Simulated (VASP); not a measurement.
# Pt3Rh (Pm-3m) in VASP: further runs, part 2 of 3

VASP 6.6.1.

## (4) Single point, PBEsol (volume scaled by 1.06)

INCAR

```
PREC = Accurate
ENCUT = 520
EDIFF = 1E-7
ISMEAR = -1
SIGMA = 0.05
LREAL = False
LASPH = True
NELM = 100
ALGO = Fast
ISIF = 2
LWAVE = False
LCHARG = False
GGA = PS
NBANDS = 30
```

KPOINTS

```
regular mesh
0
Gamma
  7 7 7
```

POSCAR

```
Pt3Rh
1.0
    3.9865525558      0.0000000000      0.0000000000
    0.0000000000      3.9865525558      0.0000000000
    0.0000000000      0.0000000000      3.9865525558
Pt Rh
3 1
Direct
    0.0000000000      0.0000000000      0.5000000000
    0.0000000000      0.5000000000      0.0000000000
    0.5000000000      0.0000000000      0.0000000000
    0.5000000000      0.5000000000      0.5000000000
```

Potentials or basis: VASP PAW PBE potentials, release 64 (Pt, Rh_pv).

Command:

```bash
cat potpaw_PBE.64/Pt/POTCAR potpaw_PBE.64/Rh_pv/POTCAR > POTCAR
mpirun -np 1 vasp_std > vasp.out
```

OUTCAR:

```text
PREC = Accurate
   ENCUT = 520
   EDIFF = 1E-7
   ISMEAR = -1
   LREAL = False
   LASPH = True
   NELM = 100
   ISIF = 2
   GGA = PS

 ion  position               nearest neighbor table
   1  0.000  0.000  0.500-   2 2.82   3 2.82   4 2.82   2 2.82   3 2.82   2 2.82   4 2.82   2 2.82
                             3 2.82   4 2.82   3 2.82   4 2.82
   2  0.000  0.500  0.000-   1 2.82   3 2.82   4 2.82   1 2.82   4 2.82   1 2.82   3 2.82   1 2.82
                             3 2.82   4 2.82   4 2.82   3 2.82
   3  0.500  0.000  0.000-   1 2.82   2 2.82   4 2.82   1 2.82   4 2.82   2 2.82   4 2.82   4 2.82
                             1 2.82   2 2.82   1 2.82   2 2.82
   4  0.500  0.500  0.500-   1 2.82   2 2.82   3 2.82   2 2.82   3 2.82   1 2.82   3 2.82   3 2.82
                             1 2.82   2 2.82   2 2.82   1 2.82

  LATTYP: Found a simple cubic cell.
 ALAT       =     3.9865525558

  Lattice vectors:

 A1 = (   3.9865525558,   0.0000000000,   0.0000000000)
 A2 = (   0.0000000000,   3.9865525558,   0.0000000000)
 A3 = (   0.0000000000,   0.0000000000,   3.9865525558)

Analysis of symmetry for initial positions (statically):
=====================================================================
 Subroutine PRICEL returns:
 Original cell was already a primitive cell.

 Routine SETGRP: Setting up the symmetry group for a
 simple cubic supercell.

 Subroutine GETGRP returns: Found 48 space group operations
 (whereof 48 operations were pure point group operations)
 out of a pool of 48 trial point group operations.

The static configuration has the point symmetry O_h .

Analysis of symmetry for dynamics (positions and initial velocities):
=====================================================================
 Subroutine PRICEL returns:
 Original cell was already a primitive cell.

 Routine SETGRP: Setting up the symmetry group for a
 simple cubic supercell.

 Subroutine GETGRP returns: Found 48 space group operations
 (whereof 48 operations were pure point group operations)
 out of a pool of 48 trial point group operations.

The dynamic configuration has the point symmetry O_h .

 Subroutine INISYM returns: Found 48 space group operations
 (whereof 48 operations are pure point group operations),
 and found     1 'primitive' translations

----------------------------------------------------------------------------------------

                                     Primitive cell

  volume of cell :      63.3567

  direct lattice vectors                    reciprocal lattice vectors
     3.986552556  0.000000000  0.000000000     0.250843300  0.000000000  0.000000000
     0.000000000  3.986552556  0.000000000     0.000000000  0.250843300  0.000000000
     0.000000000  0.000000000  3.986552556     0.000000000  0.000000000  0.250843300

  length of vectors
     3.986552556  3.986552556  3.986552556     0.250843300  0.250843300  0.250843300

  position of ions in fractional coordinates (direct lattice)
     0.000000000  0.000000000  0.500000000
     0.000000000  0.500000000  0.000000000
     0.500000000  0.000000000  0.000000000
     0.500000000  0.500000000  0.500000000

  ion indices of the primitive-cell ions
   primitive index   ion index
                 1           1
                 2           2
                 3           3
[... 27 lines left out ...]

 Following reciprocal coordinates:
            Coordinates               Weight
  0.000000  0.000000  0.000000      1.000000
  0.142857  0.000000  0.000000      6.000000
  0.285714  0.000000  0.000000      6.000000
  0.428571  0.000000  0.000000      6.000000
  0.142857  0.142857  0.000000     12.000000
  0.285714  0.142857  0.000000     24.000000
[... 12 lines left out ...]
  0.428571  0.428571  0.285714     24.000000
  0.428571  0.428571  0.428571      8.000000
   k-points           NKPTS =     20   k-points in BZ     NKDIM =     20   number of bands    NBANDS=     30
   number of dos      NEDOS =    301   number of ions     NIONS =      4
   total plane-waves  NPLWV =  27000
   dimension x,y,z NGX =    30 NGY =   30 NGZ =   30
   dimension x,y,z NGXF=    60 NGYF=   60 NGZF=   60
   ions per type =               3   1
   NGX,Y,Z   is equivalent  to a cutoff of  12.51, 12.51, 12.51 a.u.
   NGXF,Y,Z  is equivalent  to a cutoff of  25.02, 25.02, 25.02 a.u.
 SYSTEM =  unknown system
   PREC   = accura    normal or accurate (medium, high low for compatibility)
   ISTART =      0    job   : 0-new  1-cont  2-samecut
   ICHARG =      2    charge: 1-file 2-atom 10-const
   ISPIN  =      1    spin polarized calculation?
   LNONCOLLINEAR =      F non collinear calculations
   LSORBIT =      F    spin-orbit coupling
   LASPH  =      T    aspherical Exc in radial PAW
   ENCUT  =  520.0 eV  38.22 Ry    6.18 a.u.   7.41  7.41  7.41*2*pi/ulx,y,z
   NELM   =    100;   NELMIN=  2; NELMDL= -5     # of ELM steps
   EDIFF  = 0.1E-06   stopping-criterion for ELM
   LREAL  =      F    real-space projection
   EDIFFG = 0.1E-05   stopping-criterion for IOM
   NSW    =      0    number of steps for IOM
   IBRION =     -1    ionic relax: 0-MD 1-quasi-New 2-CG
   NFREE  =      0    steps in history (QN), initial steepest desc. (CG)
   ISIF   =      2    stress and relaxation
   ISYM   =      2    0-nonsym 1-usesym 2-fastsym
   POTIM  = 0.5000    time-step for ionic-motion
   TEBEG  =    0.0;   TEEND  =   0.0 temperature during run
   PSTRESS=    0.0 pullay stress
   NELECT =      45.0000    total number of electrons
   NUPDOWN=      -1.0000    fix difference up-down
   EMIN   =  10.00;   EMAX   =-10.00  energy-range for DOS
   EFERMI =   0.00;   METHOD = LEGACY
   ISMEAR =    -1;   SIGMA  =   0.05  broadening in eV -4-tet -1-fermi 0-gaus
   EFERMI_NEDOS =   21; number of points for ismear=-14 and -15
   IALGO  =     68    algorithm
   IMIX   =      4    mixing-type and parameters
     AMIX     =   0.40;   BMIX     =  1.00
     AMIX_MAG =   1.60;   BMIX_MAG =  1.00
  volume/ion in A,a.u.               =      15.84       106.89
  Fermi-wavevector in a.u.,A,eV,Ry     =   1.460657  2.760241 29.028277  2.133518
  Thomas-Fermi vector in A             =   2.577080
   LORBIT       =      0    0 simple, 1 ext, 2 COOP (PROOUT), +10 PAW based schemes
   GGA     = PS    functional components
   LHFCALC =     F    Hartree Fock is set to
   AEXX    =    0.0000 exact exchange contribution
   IVDW    =     0    specifies the selected vdW correction
   LEPSILON=     F    determine dielectric tensor
   LRPA    =     F    only Hartree local field effects (RPA)
 non-spin polarized calculation
 RMM-DIIS sequential band-by-band and
  energy-cutoff  :      520.00
  volume of cell :       63.36
 maximum number of plane-waves:      1743
 NGX is ok and might be reduce to    30
   NGX = 15   NGY = 15   NGZ = 15

 number of electron      44.9999996 magnetization

 Free energy of the ion-electron system (eV)
  ---------------------------------------------------
  ext. energy  EPLUGINS =         0.00000000
  ---------------------------------------------------
  free energy    TOTEN  =       -28.80830541 eV

  energy without entropy =      -28.73635817  energy(sigma->0) =      -28.77233179

 E-fermi :   9.9635     XC(G=0): -13.3387

 val. band max:        9.9592144229   @ k =   0.4286   0.4286   0.4286
 cond. band min:       9.9666046186   @ k =   0.4286   0.2857   0.0000
 fundamental gap:      0.0073901957
 Fermi energy:         9.9634514805

 k-point     1 :       0.0000    0.0000    0.0000
  band No.  band energies     occupation
      1     -36.2123      2.00000
      2     -36.2123      2.00000
      3     -36.2123      2.00000
      4       0.7807      2.00000
      5       3.5931      2.00000
      6       3.8081      2.00000
[... 649 lines left out ...]
     29      15.4171      0.00000
     30      16.1360      0.00000

------------------------ aborting loop because EDIFF is reached ----------------------------------------

  FORCE on cell =-STRESS in cart. coord.  units (eV):
  Direction    XX          YY          ZZ          XY          YZ          ZX
  --------------------------------------------------------------------------------------
  -------------------------------------------------------------------------------------
  Total       -7.4182869     -7.4182869     -7.4182869      0.0000000      0.0000000      0.0000000
  in kB     -187.5952011   -187.5952011   -187.5952011      0.0000000      0.0000000      0.0000000
  external PRESSURE =    -187.5952011 kB  Pullay stress =       0.0000000 kB

 VOLUME and BASIS-vectors are now :
 -----------------------------------------------------------------------------
  energy-cutoff  :      520.00
  volume of cell :       63.36
      direct lattice vectors                 reciprocal lattice vectors
     3.986552556  0.000000000  0.000000000     0.250843300  0.000000000  0.000000000
     0.000000000  3.986552556  0.000000000     0.000000000  0.250843300  0.000000000
     0.000000000  0.000000000  3.986552556     0.000000000  0.000000000  0.250843300

 POSITION                                       TOTAL-FORCE (eV/Angst)
 -----------------------------------------------------------------------------------
      0.00000      0.00000      1.99328         0.000000      0.000000      0.000000
      0.00000      1.99328      0.00000         0.000000      0.000000      0.000000
      1.99328      0.00000      0.00000         0.000000      0.000000      0.000000
      1.99328      1.99328      1.99328         0.000000      0.000000      0.000000
 -----------------------------------------------------------------------------------
    total drift:                                0.000000      0.000000      0.000000

  FREE ENERGIE OF THE ION-ELECTRON SYSTEM (eV)
  ---------------------------------------------------
  free  energy   TOTEN  =       -28.8083054150 eV

  energy  without entropy=      -28.7363581684  energy(sigma->0) =      -28.77233179
```

Wall time 23 s (1 thread of AMD EPYC 9R45 (Zen 5), shared host); peak memory 0.15 GiB.

Results:

```yaml
Free_energy: -28.8083 eV
Pressure: -18.8 GPa
Band_gap_on_the_k_mesh: none (metal or under the smearing width)
```

Caveat: so large a pressure means that the cell lies far from this level's equilibrium, or that cutoff or potentials fall short; the potentials were made for another functional, which shifts forces and pressure. Spin-orbit coupling is left out, which matters for the levels of Pt.

[end of part 2 of 3]
